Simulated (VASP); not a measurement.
# CaGa2 (P6_3/mmc) in VASP: notebook, part 2 of 4

VASP 6.6.1. Earlier steps stand in the parts before.

### 3 Single point, r2SCAN+D3(BJ)

This run uses another cell than the first one, of 20.63 Å³/atom.

Contents of POSCAR:

```
CaGa2
1.0
    4.4134405511      0.0000000000      0.0000000000
   -2.2067202756      3.8221518661      0.0000000000
    0.0000000000      0.0000000000      7.3380808684
Ca Ga
2 4
Direct
    0.0000000000      0.0000000000      0.2500000000
    0.0000000000      0.0000000000      0.7500000000
    0.3333333333      0.6666666667      0.0425260000
    0.6666666667      0.3333333333      0.5425260000
    0.6666666667      0.3333333333      0.9574740000
    0.3333333333      0.6666666667      0.4574740000
```

Contents of INCAR.step1:

```
SYSTEM = CaGa2
PREC = Accurate ; ENCUT = 520
ISMEAR = 1 ; SIGMA = 0.1
LREAL = .False. ; LASPH = .True.
NELM = 80 ; NBANDS = 45
GGA = PE ; ALGO = Normal
EDIFF = 1E-4 ; LWAVE = .True.
LCHARG = .False.
```

Contents of INCAR.step2:

```
SYSTEM = CaGa2
PREC = Accurate ; ENCUT = 520
EDIFF = 1E-6 ; ISMEAR = 1
SIGMA = 0.1 ; LREAL = .False.
LASPH = .True. ; NELM = 80
ALGO = Normal ; ISIF = 2
LWAVE = .False. ; LCHARG = .False.
METAGGA = R2SCAN ; LMIXTAU = .True.
IVDW = 12 ; VDW_S6 = 1.0
VDW_S8 = 0.78981345 ; VDW_A1 = 0.49484001
VDW_A2 = 5.73083694 ; NBANDS = 45
ISTART = 1
```

Contents of KPOINTS:

```
regular mesh
0
Gamma
  6 6 3
  0 0 0
```

Potentials or basis: VASP PAW PBE potentials, release 64 (Ca_sv, Ga_d).

On the command line:

```bash
$ cat potpaw_PBE.64/Ca_sv/POTCAR potpaw_PBE.64/Ga_d/POTCAR > POTCAR
$ cp INCAR.step1 INCAR
$ mpirun -np 1 vasp_std > vasp.out
$ cp INCAR.step2 INCAR
$ mpirun -np 1 vasp_std > vasp.out
```

OUTCAR:

```text
SYSTEM = CaGa2
   PREC = Accurate
   ENCUT = 520
   EDIFF = 1E-6
   ISMEAR = 1
   LREAL = .False.
   LASPH = .True.
   NELM = 80
   ISIF = 2
   METAGGA = R2SCAN
   IVDW = 12
   ISTART = 1
 IVDW          = 12

 ion  position               nearest neighbor table
   1  0.000  0.000  0.250-   3 2.97   6 2.97   3 2.97   6 2.97   3 2.97   6 2.97
   2  0.000  0.000  0.750-   4 2.97   5 2.97   4 2.97   5 2.97   4 2.97   5 2.97
   3  0.333  0.667  0.043-   5 2.62   5 2.62   5 2.62   1 2.97   1 2.97   1 2.97
   4  0.667  0.333  0.543-   6 2.62   6 2.62   6 2.62   2 2.97   2 2.97   2 2.97
   5  0.667  0.333  0.957-   3 2.62   3 2.62   3 2.62   2 2.97   2 2.97   2 2.97
   6  0.333  0.667  0.457-   4 2.62   4 2.62   4 2.62   1 2.97   1 2.97   1 2.97

  LATTYP: Found a hexagonal cell.
 ALAT       =     4.4134405511
 C/A-ratio  =     1.6626667525

  Lattice vectors:

 A1 = (   4.4134405511,   0.0000000000,   0.0000000000)
 A2 = (  -2.2067202756,   3.8221518661,   0.0000000000)
 A3 = (   0.0000000000,   0.0000000000,   7.3380808684)

Analysis of symmetry for initial positions (statically):
=====================================================================
 Subroutine PRICEL returns:
 Original cell was already a primitive cell.

 Routine SETGRP: Setting up the symmetry group for a
 hexagonal supercell.

 Subroutine GETGRP returns: Found 24 space group operations
 (whereof 12 operations were pure point group operations)
 out of a pool of 24 trial point group operations.

The static configuration has the point symmetry D_3d.
 The point group associated with its full space group is D_6h.

Analysis of symmetry for dynamics (positions and initial velocities):
=====================================================================
 Subroutine PRICEL returns:
 Original cell was already a primitive cell.

 Routine SETGRP: Setting up the symmetry group for a
 hexagonal supercell.

 Subroutine GETGRP returns: Found 24 space group operations
 (whereof 12 operations were pure point group operations)
 out of a pool of 24 trial point group operations.

The dynamic configuration has the point symmetry D_3d.
 The point group associated with its full space group is D_6h.

 Subroutine INISYM returns: Found 24 space group operations
 (whereof 12 operations are pure point group operations),
 and found     1 'primitive' translations

----------------------------------------------------------------------------------------

                                     Primitive cell

  volume of cell :     123.7849

  direct lattice vectors                    reciprocal lattice vectors
     4.413440551  0.000000000  0.000000000     0.226580598  0.130816361  0.000000000
    -2.206720276  3.822151866  0.000000000     0.000000000  0.261632723  0.000000000
     0.000000000  0.000000000  7.338080868     0.000000000  0.000000000  0.136275413

  length of vectors
     4.413440551  4.413440751  7.338080868     0.261632735  0.261632723  0.136275413

  position of ions in fractional coordinates (direct lattice)
     0.000000000  0.000000000  0.250000000
     0.000000000  0.000000000  0.750000000
     0.333333333  0.666666667  0.042526000
[... 45 lines left out ...]
  0.166667  0.166667  0.000000      6.000000
  0.333333  0.166667  0.000000     12.000000
  0.333333  0.333333  0.000000      2.000000
  0.000000  0.000000  0.333333      2.000000
  0.166667 -0.000000  0.333333     12.000000
  0.333333 -0.000000  0.333333     12.000000
  0.500000  0.000000  0.333333      6.000000
  0.166667  0.166667  0.333333     12.000000
  0.333333  0.166667  0.333333     24.000000
  0.333333  0.333333  0.333333      4.000000
   k-points           NKPTS =     14   k-points in BZ     NKDIM =     14   number of bands    NBANDS=     45
   number of dos      NEDOS =    301   number of ions     NIONS =      6
   total plane-waves  NPLWV =  72576
   dimension x,y,z NGX =    36 NGY =   36 NGZ =   56
   dimension x,y,z NGXF=    72 NGYF=   72 NGZF=  112
   ions per type =               2   4
   NGX,Y,Z   is equivalent  to a cutoff of  13.56, 13.56, 12.69 a.u.
   NGXF,Y,Z  is equivalent  to a cutoff of  27.12, 27.12, 25.37 a.u.
 SYSTEM =  CaGa2
   PREC   = accura    normal or accurate (medium, high low for compatibility)
   ISTART =      1    job   : 0-new  1-cont  2-samecut
   ICHARG =      0    charge: 1-file 2-atom 10-const
   ISPIN  =      1    spin polarized calculation?
   LNONCOLLINEAR =      F non collinear calculations
   LSORBIT =      F    spin-orbit coupling
   LASPH  =      T    aspherical Exc in radial PAW
   ENCUT  =  520.0 eV  38.22 Ry    6.18 a.u.   8.21  8.21 13.64*2*pi/ulx,y,z
   NELM   =     80;   NELMIN=  2; NELMDL=  0     # of ELM steps
   EDIFF  = 0.1E-05   stopping-criterion for ELM
   LREAL  =      F    real-space projection
   EDIFFG = 0.1E-04   stopping-criterion for IOM
   NSW    =      0    number of steps for IOM
   IBRION =     -1    ionic relax: 0-MD 1-quasi-New 2-CG
   NFREE  =      0    steps in history (QN), initial steepest desc. (CG)
   ISIF   =      2    stress and relaxation
   ISYM   =      2    0-nonsym 1-usesym 2-fastsym
   POTIM  = 0.5000    time-step for ionic-motion
   TEBEG  =    0.0;   TEEND  =   0.0 temperature during run
   PSTRESS=    0.0 pullay stress
   NELECT =      72.0000    total number of electrons
   NUPDOWN=      -1.0000    fix difference up-down
   EMIN   =  10.00;   EMAX   =-10.00  energy-range for DOS
   EFERMI =   0.00;   METHOD = LEGACY
   ISMEAR =     1;   SIGMA  =   0.10  broadening in eV -4-tet -1-fermi 0-gaus
   EFERMI_NEDOS =   21; number of points for ismear=-14 and -15
   IALGO  =     38    algorithm
   IMIX   =      4    mixing-type and parameters
     AMIX     =   0.40;   BMIX     =  1.00
     AMIX_MAG =   1.60;   BMIX_MAG =  1.00
  volume/ion in A,a.u.               =      20.63       139.22
  Fermi-wavevector in a.u.,A,eV,Ry     =   1.366563  2.582430 25.408816  1.867495
  Thomas-Fermi vector in A             =   2.492693
   LORBIT       =      0    0 simple, 1 ext, 2 COOP (PROOUT), +10 PAW based schemes
   METAGGA = R2SCAN    functional components
   LHFCALC =     F    Hartree Fock is set to
   AEXX    =    0.0000 exact exchange contribution
   IVDW    =    12    specifies the selected vdW correction
   LEPSILON=     F    determine dielectric tensor
   LRPA    =     F    only Hartree local field effects (RPA)
 non-spin polarized calculation
 Methfessel and Paxton  Order N= 1 SIGMA  =   0.10
  energy-cutoff  :      520.00
  volume of cell :      123.78
 maximum number of plane-waves:      3369
 NGX is ok and might be reduce to    36
   NGX = 17   NGY = 17   NGZ = 27

 number of electron      72.0000009 magnetization

 Free energy of the ion-electron system (eV)
  ---------------------------------------------------
  ext. energy  EPLUGINS =         0.00000000
  ---------------------------------------------------
  free energy    TOTEN  =       -63.38197335 eV

  energy without entropy =      -63.38276329  energy(sigma->0) =      -63.38223666

 E-fermi :   5.0669     XC(G=0): -11.2294

 val. band max:        5.0059124099   @ k =   0.5000   0.0000   0.0000
 cond. band min:       5.3526458000   @ k =   0.0000   0.0000   0.0000
 fundamental gap:      0.3467333901
 Fermi energy:         5.0669315972

 k-point     1 :       0.0000    0.0000    0.0000
  band No.  band energies     occupation
      1     -37.6719      2.00000
      2     -37.6599      2.00000
      3     -17.9918      2.00000
      4     -17.8455      2.00000
      5     -17.8455      2.00000
      6     -17.8249      2.00000
[... 661 lines left out ...]
     44       9.4957      0.00000
     45      10.0272      0.00000

------------------------ aborting loop because EDIFF is reached ----------------------------------------

 Edisp (eV)   -0.95286

 E8    (eV) :    -0.3694

  FORCE on cell =-STRESS in cart. coord.  units (eV):
  Direction    XX          YY          ZZ          XY          YZ          ZX
  --------------------------------------------------------------------------------------
  -------------------------------------------------------------------------------------
  Total       0.09972     0.09972    -0.36306    -0.00000     0.00000     0.00000
  in kB       1.29072     1.29072    -4.69916    -0.00000     0.00000     0.00000
  external pressure =       -0.71 kB  Pullay stress =        0.00 kB

 VOLUME and BASIS-vectors are now :
 -----------------------------------------------------------------------------
  energy-cutoff  :      520.00
  volume of cell :      123.78
      direct lattice vectors                 reciprocal lattice vectors
     4.413440551  0.000000000  0.000000000     0.226580598  0.130816361  0.000000000
    -2.206720276  3.822151866  0.000000000     0.000000000  0.261632723  0.000000000
     0.000000000  0.000000000  7.338080868     0.000000000  0.000000000  0.136275413

 POSITION                                       TOTAL-FORCE (eV/Angst)
 -----------------------------------------------------------------------------------
      0.00000      0.00000      1.83452         0.000000     -0.000000      0.000000
      0.00000      0.00000      5.50356        -0.000000      0.000000      0.000000
     -0.00000      2.54810      0.31206        -0.000000      0.000000      0.059164
      2.20672      1.27405      3.98110         0.000000     -0.000000      0.059164
      2.20672      1.27405      7.02602         0.000000     -0.000000     -0.059164
     -0.00000      2.54810      3.35698        -0.000000      0.000000     -0.059164
 -----------------------------------------------------------------------------------
    total drift:                                0.000000     -0.000000      0.000000

  FREE ENERGIE OF THE ION-ELECTRON SYSTEM (eV)
  ---------------------------------------------------
  free  energy   TOTEN  =       -64.3348325868 eV

  energy  without entropy=      -64.3356225309  energy(sigma->0) =      -64.33509590
```

Wall time 9.3 min (1 thread of Oxide Virtual Turin-like, shared host); peak memory 0.28 GiB.

What came out:

- Free energy: -64.3348 eV
- Pressure: -0.1 GPa
- Largest force: 0.059 eV/Å
- Band gap on the k mesh: zero (bands 36 and 37 overlap by 0.84 eV)
- Dispersion energy per atom: -0.159 eV

Forces on the atoms (eV/Å):
```
Ca   0.000  0.000  0.000
Ca   0.000  0.000  0.000
Ga   0.000  0.000  0.059
Ga   0.000  0.000  0.059
Ga   0.000  0.000 -0.059
Ga   0.000  0.000 -0.059
```

Caveat: the PAW data sets were made with another functional, which shifts forces and pressure a little.

(Part 2 of 4 ends here.)
